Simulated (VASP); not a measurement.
# EuMn2As2 (P-3m1) in VASP: single point with PBEsol+U

Aim: the single point of EuMn2As2 with PBEsol+U.

Everything below comes from runs of VASP 6.6.1. Logs are shortened: lines on timing, memory, paths and dates and some standing lists are left out, and cuts for length are marked.

### Step 1. The cell of the first run

Symmetry: P-3m1, No. 164, trigonal system. The conventional cell has a = 3.922 Å, b = 3.922 Å, c = 7.141 Å, α = 90.00°, β = 90.00°, γ = 120.00°. Within 4.0 Å of Eu (site symmetry -3m) lie 6 As at 3.02 Å and 6 Mn at 3.59 Å and 6 Eu at 3.92 Å. Within 3.1 Å of Mn (site symmetry 3m) lie 4 As at 2.36 to 2.40 Å and 3 Mn at 2.76 Å. As (site symmetry 3m) has 4 Mn at 2.36 to 2.40 Å and 3 Eu at 3.02 Å within 3.1 Å.

### Step 2. Single point, PBEsol+U, collinear spin, ferromagnetic start

The input, INCAR:

```
SYSTEM = EuMn2As2
PREC     = Accurate       ! precision mode
ENCUT    = 520            ! plane-wave cutoff, eV
EDIFF    = 1E-6           ! SCF threshold, eV
ISMEAR   = -1             ! smearing method
SIGMA    = 0.1            ! smearing width, eV
LREAL    = .FALSE.        ! projectors in reciprocal space
LASPH    = .TRUE.         ! aspherical terms in the spheres
NELM     = 150            ! most SCF steps
ALGO     = Normal         ! electronic algorithm
ISIF     = 2              ! what is computed and relaxed
LWAVE    = .FALSE.        ! write WAVECAR
LCHARG   = .TRUE.         ! write CHGCAR
ISPIN    = 2              ! spin polarisation
MAGMOM   = 6 4 4 0 0      ! initial moments
LORBIT   = 11             ! projections on sites
LMAXMIX  = 6              ! l up to which the mixer works
LDAU     = .TRUE.         ! DFT+U
LDAUTYPE = 2            
LDAUL    = 3 -1 -1        ! shell
LDAUU    = 7 0 0          ! U, eV
LDAUJ    = 0 0 0        
LDAUPRINT= 1            
GGA      = PS             ! functional
LELF     = .TRUE.         ! ELF
LVHAR    = .TRUE.       
NBANDS   = 38             ! bands
```

The input, KPOINTS:

```
Automatic mesh
0
G
  9 9 5
  0 0 0
```

The input, POSCAR:

```
EuMn2As2
1.0
    3.9218701687      0.0000000000      0.0000000000
   -1.9609350844      3.3964391965      0.0000000000
    0.0000000000      0.0000000000      7.1410657638
Eu Mn As
1 2 2
Direct
    0.0000000000      0.0000000000      0.0000000000
    0.6666666667      0.3333333333      0.3896073411
    0.3333333333      0.6666666667      0.6103926589
    0.6666666667      0.3333333333      0.7204979034
    0.3333333333      0.6666666667      0.2795020966
```

Potentials or basis: VASP PAW PBE potentials, release 64 (Eu, Mn_pv, As).

The run is started by

```console
$ cat potpaw_PBE.64/Eu/POTCAR potpaw_PBE.64/Mn_pv/POTCAR potpaw_PBE.64/As/POTCAR > POTCAR
$ mpirun -np 1 vasp_std > vasp.out
```

OUTCAR:

```text
SYSTEM = EuMn2As2
   PREC = Accurate
   ENCUT = 520
   EDIFF = 1E-6
   ISMEAR = -1
   LREAL = .FALSE.
   LASPH = .TRUE.
   NELM = 150
   ISIF = 2
   ISPIN = 2
   LORBIT = 11
   GGA = PS

 ion  position               nearest neighbor table
   1  0.000  0.000  0.000-   4 3.02   5 3.02   4 3.02   5 3.02   4 3.02   5 3.02
   2  0.667  0.333  0.390-   4 2.36   5 2.40   5 2.40   5 2.40   3 2.76   3 2.76   3 2.76
   3  0.333  0.667  0.610-   5 2.36   4 2.40   4 2.40   4 2.40   2 2.76   2 2.76   2 2.76
   4  0.667  0.333  0.720-   2 2.36   3 2.40   3 2.40   3 2.40   1 3.02   1 3.02   1 3.02
   5  0.333  0.667  0.280-   3 2.36   2 2.40   2 2.40   2 2.40   1 3.02   1 3.02   1 3.02

  LATTYP: Found a hexagonal cell.
 ALAT       =     3.9218701687
 C/A-ratio  =     1.8208317605

  Lattice vectors:

 A1 = (   3.9218701687,   0.0000000000,   0.0000000000)
 A2 = (  -1.9609350844,   3.3964391965,   0.0000000000)
 A3 = (   0.0000000000,   0.0000000000,   7.1410657638)

Analysis of symmetry for initial positions (statically):
=====================================================================
 Subroutine PRICEL returns:
 Original cell was already a primitive cell.

 Routine SETGRP: Setting up the symmetry group for a
 hexagonal supercell.

 Subroutine GETGRP returns: Found 12 space group operations
 (whereof 12 operations were pure point group operations)
 out of a pool of 24 trial point group operations.

The static configuration has the point symmetry D_3d.

Analysis of symmetry for dynamics (positions and initial velocities):
=====================================================================
 Subroutine PRICEL returns:
 Original cell was already a primitive cell.

 Routine SETGRP: Setting up the symmetry group for a
 hexagonal supercell.

 Subroutine GETGRP returns: Found 12 space group operations
 (whereof 12 operations were pure point group operations)
 out of a pool of 24 trial point group operations.

The dynamic configuration has the point symmetry D_3d.

Analysis of structural, dynamic, and magnetic symmetry:
=====================================================================
 Subroutine PRICEL returns:
 Original cell was already a primitive cell.

 Routine SETGRP: Setting up the symmetry group for a
 hexagonal supercell.

 Subroutine GETGRP returns: Found 12 space group operations
 (whereof 12 operations were pure point group operations)
 out of a pool of 24 trial point group operations.

The overall configuration has the point symmetry D_3d.

 Subroutine INISYM returns: Found 12 space group operations
 (whereof 12 operations are pure point group operations),
 and found     1 'primitive' translations

[... 133 lines left out ...]
   LEPSILON=     F    determine dielectric tensor
   LRPA    =     F    only Hartree local field effects (RPA)
 spin polarized calculation
  energy-cutoff  :      520.00
  volume of cell :       95.12
 maximum number of plane-waves:      2601
 NGX is ok and might be reduce to    30
   NGX = 15   NGY = 15   NGZ = 27

atom =   1  type =  1  l = 3

 onsite density matrix

spin component  1

  0.9701 -0.0000  0.0000 -0.0048  0.0000 -0.0000  0.0000
 -0.0000  0.9604  0.0000  0.0000  0.0005 -0.0000  0.0000
  0.0000  0.0000  0.9693 -0.0000 -0.0000  0.0005 -0.0000
 -0.0048  0.0000 -0.0000  0.9757 -0.0000  0.0000  0.0000
  0.0000  0.0005 -0.0000 -0.0000  0.9693 -0.0000  0.0000
 -0.0000 -0.0000  0.0005  0.0000 -0.0000  0.9604 -0.0000
  0.0000  0.0000 -0.0000  0.0000  0.0000 -0.0000  0.9728

spin component  2

  0.0007  0.0000  0.0000  0.0006  0.0000  0.0000 -0.0000
  0.0000  0.0019 -0.0000  0.0000 -0.0006 -0.0000 -0.0000
  0.0000 -0.0000  0.0013 -0.0000 -0.0000 -0.0006 -0.0000
  0.0006  0.0000 -0.0000  0.0011 -0.0000  0.0000 -0.0000
  0.0000 -0.0006 -0.0000 -0.0000  0.0013  0.0000  0.0000
  0.0000 -0.0000 -0.0006  0.0000  0.0000  0.0019  0.0000
 -0.0000 -0.0000 -0.0000 -0.0000  0.0000  0.0000  0.0006

 occupancies and eigenvectors

  o =  0.0003  v =  0.0000  0.0000  0.0000  0.0000  0.0000  0.0000  0.0000  0.8112  0.0000 -0.0000 -0.5848 -0.0000  0.0000 -0.0000      0.0000  0.0000  0.0000  0.0000  0.0000  0.0000  0.0000  0.0000  0.0000  0.0000  0.0000  0.0000  0.0000  0.0000
  o =  0.0006  v =  0.0000  0.0000  0.0000  0.0000  0.0000  0.0000  0.0000 -0.0000  0.0000 -0.0000  0.0000  0.0000 -0.0000 -1.0000      0.0000  0.0000  0.0000  0.0000  0.0000  0.0000  0.0000  0.0000  0.0000  0.0000  0.0000  0.0000  0.0000  0.0000
  o =  0.0009  v =  0.0000  0.0000  0.0000  0.0000  0.0000  0.0000  0.0000  0.0000 -0.4835 -0.2878  0.0000 -0.8085 -0.1721 -0.0000      0.0000  0.0000  0.0000  0.0000  0.0000  0.0000  0.0000  0.0000  0.0000  0.0000  0.0000  0.0000  0.0000  0.0000
  o =  0.0009  v =  0.0000  0.0000  0.0000  0.0000  0.0000  0.0000  0.0000  0.0000  0.1721 -0.8085  0.0000  0.2878 -0.4835  0.0000      0.0000  0.0000  0.0000  0.0000  0.0000  0.0000  0.0000  0.0000  0.0000  0.0000  0.0000  0.0000  0.0000  0.0000
  o =  0.0015  v =  0.0000  0.0000  0.0000  0.0000  0.0000  0.0000  0.0000 -0.5848  0.0000 -0.0000 -0.8112 -0.0000  0.0000  0.0000      0.0000  0.0000  0.0000  0.0000  0.0000  0.0000  0.0000  0.0000  0.0000  0.0000  0.0000  0.0000  0.0000  0.0000
  o =  0.0023  v =  0.0000  0.0000  0.0000  0.0000  0.0000  0.0000  0.0000 -0.0000 -0.8093  0.1709 -0.0000  0.4840 -0.2858  0.0000      0.0000  0.0000  0.0000  0.0000  0.0000  0.0000  0.0000  0.0000  0.0000  0.0000  0.0000  0.0000  0.0000  0.0000
  o =  0.0023  v =  0.0000  0.0000  0.0000  0.0000  0.0000  0.0000  0.0000  0.0000 -0.2858 -0.4840  0.0000  0.1709  0.8093  0.0000      0.0000  0.0000  0.0000  0.0000  0.0000  0.0000  0.0000  0.0000  0.0000  0.0000  0.0000  0.0000  0.0000  0.0000
  o =  0.9603  v =  0.0000 -0.9407  0.0170  0.0000  0.0477 -0.3355 -0.0000  0.0000  0.0000  0.0000  0.0000  0.0000  0.0000  0.0000      0.0000  0.0000  0.0000  0.0000  0.0000  0.0000  0.0000  0.0000  0.0000  0.0000  0.0000  0.0000  0.0000  0.0000
  o =  0.9603  v =  0.0000  0.3355  0.0477  0.0000 -0.0170 -0.9407  0.0000  0.0000  0.0000  0.0000  0.0000  0.0000  0.0000  0.0000      0.0000  0.0000  0.0000  0.0000  0.0000  0.0000  0.0000  0.0000  0.0000  0.0000  0.0000  0.0000  0.0000  0.0000
  o =  0.9674  v =  0.8662  0.0000 -0.0000  0.4997 -0.0000  0.0000 -0.0000  0.0000  0.0000  0.0000  0.0000  0.0000  0.0000  0.0000      0.0000  0.0000  0.0000  0.0000  0.0000  0.0000  0.0000  0.0000  0.0000  0.0000  0.0000  0.0000  0.0000  0.0000
  o =  0.9693  v = -0.0000 -0.0477 -0.3345 -0.0000 -0.9410 -0.0170  0.0000  0.0000  0.0000  0.0000  0.0000  0.0000  0.0000  0.0000      0.0000  0.0000  0.0000  0.0000  0.0000  0.0000  0.0000  0.0000  0.0000  0.0000  0.0000  0.0000  0.0000  0.0000
  o =  0.9693  v =  0.0000 -0.0170  0.9410  0.0000 -0.3345  0.0477  0.0000  0.0000  0.0000  0.0000  0.0000  0.0000  0.0000  0.0000      0.0000  0.0000  0.0000  0.0000  0.0000  0.0000  0.0000  0.0000  0.0000  0.0000  0.0000  0.0000  0.0000  0.0000
  o =  0.9728  v =  0.0000  0.0000 -0.0000  0.0000  0.0000 -0.0000  1.0000  0.0000  0.0000  0.0000  0.0000  0.0000  0.0000  0.0000      0.0000  0.0000  0.0000  0.0000  0.0000  0.0000  0.0000  0.0000  0.0000  0.0000  0.0000  0.0000  0.0000  0.0000
  o =  0.9785  v = -0.4997  0.0000 -0.0000  0.8662 -0.0000  0.0000  0.0000  0.0000  0.0000  0.0000  0.0000  0.0000  0.0000  0.0000      0.0000  0.0000  0.0000  0.0000  0.0000  0.0000  0.0000  0.0000  0.0000  0.0000  0.0000  0.0000  0.0000  0.0000

 number of electron      53.0000003 magnetization      11.6658974

 Free energy of the ion-electron system (eV)
  ---------------------------------------------------
  ext. energy  EPLUGINS =         0.00000000
  ---------------------------------------------------
  free energy    TOTEN  =       -42.80726402 eV

  energy without entropy =      -42.68481768  energy(sigma->0) =      -42.74604085

 E-fermi :   5.4083     XC(G=0): -11.0676

 val. band max:        5.4070858881   @ k =   0.4444   0.1111   0.4000
 cond. band min:       5.4119865524   @ k =   0.0000   0.2222   0.4000
 fundamental gap:      0.0049006642
 Fermi energy:         5.4082725686

 spin component 1

 k-point     1 :       0.0000    0.0000    0.0000
  band No.  band energies     occupation
      1     -43.4431      1.00000
      2     -43.4431      1.00000
      3     -43.3863      1.00000
      4     -43.3863      1.00000
      5     -43.2740      1.00000
      6     -43.2232      1.00000
[... 1961 lines left out ...]
     37      13.7111      0.00000
     38      14.5686      0.00000

 [... further k-points ...]
[... 5 lines left out ...]
  --------------------------------------------------------------------------------------
  -------------------------------------------------------------------------------------
  Total        0.1306489      0.1306489      0.3949884     -0.0000000     -0.0000000      0.0000000
  in kB        2.2005747      2.2005747      6.6529584     -0.0000000     -0.0000000      0.0000000
  external PRESSURE =       3.6847026 kB  Pullay stress =       0.0000000 kB

 VOLUME and BASIS-vectors are now :
 -----------------------------------------------------------------------------
  energy-cutoff  :      520.00
  volume of cell :       95.12
      direct lattice vectors                 reciprocal lattice vectors
     3.921870169  0.000000000  0.000000000     0.254980394  0.147212999  0.000000000
    -1.960935084  3.396439196  0.000000000     0.000000000  0.294425998  0.000000000
     0.000000000  0.000000000  7.141065764     0.000000000  0.000000000  0.140035120

 POSITION                                       TOTAL-FORCE (eV/Angst)
 -----------------------------------------------------------------------------------
      0.00000      0.00000      0.00000        -0.000000      0.000000      0.000000
      1.96094      1.13215      2.78221        -0.000000     -0.000000      0.008182
     -0.00000      2.26429      4.35885         0.000000      0.000000     -0.008182
      1.96094      1.13215      5.14512         0.000000      0.000000      0.031711
     -0.00000      2.26429      1.99594        -0.000000      0.000000     -0.031711
 -----------------------------------------------------------------------------------
    total drift:                               -0.000000      0.000000      0.000000

  FREE ENERGIE OF THE ION-ELECTRON SYSTEM (eV)
  ---------------------------------------------------
  free  energy   TOTEN  =       -42.8072640223 eV

  energy  without entropy=      -42.6848176769  energy(sigma->0) =      -42.74604085

 total charge

# of ion       s       p       d       f       tot
--------------------------------------------------
    1        2.032   5.747   0.361   6.779  14.918
    2        0.312   6.286   5.159   0.000  11.757
    3        0.312   6.286   5.159   0.000  11.757
    4        1.205   1.640   0.066   0.000   2.911
    5        1.205   1.640   0.066   0.000   2.911
--------------------------------------------------
tot          5.065  21.598  10.812   6.779  44.253

 magnetization (x)

# of ion       s       p       d       f       tot
--------------------------------------------------
    1       -0.012  -0.102   0.075   6.762   6.723
    2        0.016   0.018   2.280   0.000   2.315
    3        0.016   0.018   2.280   0.000   2.315
    4       -0.010  -0.118   0.013   0.000  -0.114
    5       -0.010  -0.118   0.013   0.000  -0.114
--------------------------------------------------
tot          0.000  -0.301   4.663   6.762  11.123
```

It took 7 min on 1 thread of Intel Xeon 6975P-C (Granite Rapids), shared host; peak memory 0.48 GiB.

What came out:

```
Free energy                                           : -42.8073 eV
Pressure                                              : 0.4 GPa
Largest force                                         : 0.032 eV/Å
Net moment                                            : 11.67 μB per cell
Site moments                                          : Eu +6.72; Mn +2.31; As -0.11 μB
Valence electrons inside the program's atomic spheres : Eu 14.92; Mn 11.76; As 2.91
```

Forces on the atoms (eV/Å):
```
Eu   0.000  0.000  0.000
Mn   0.000  0.000  0.008
Mn   0.000  0.000 -0.008
As   0.000  0.000  0.032
As   0.000  0.000 -0.032
```

Eigenvalues of the final occupation matrices:
| site | spin | trace | eigenvalues |
| --- | --- | --- | --- |
| site 1 f | 1 | 6.78 | 0.96 0.96 0.97 0.97 0.97 0.97 0.98 |
| site 1 f | 2 | 0.01 | 0.00 0.00 0.00 0.00 0.00 0.00 0.00 |

Caveat: the PAW data sets were made with another functional, which shifts forces and pressure a little; spin-orbit coupling is left out, which moves the levels of the heavy elements; the run started ferromagnetic, and an antiferromagnetic order may lie lower in energy. The state reached can hang on the start; a lower one may exist.
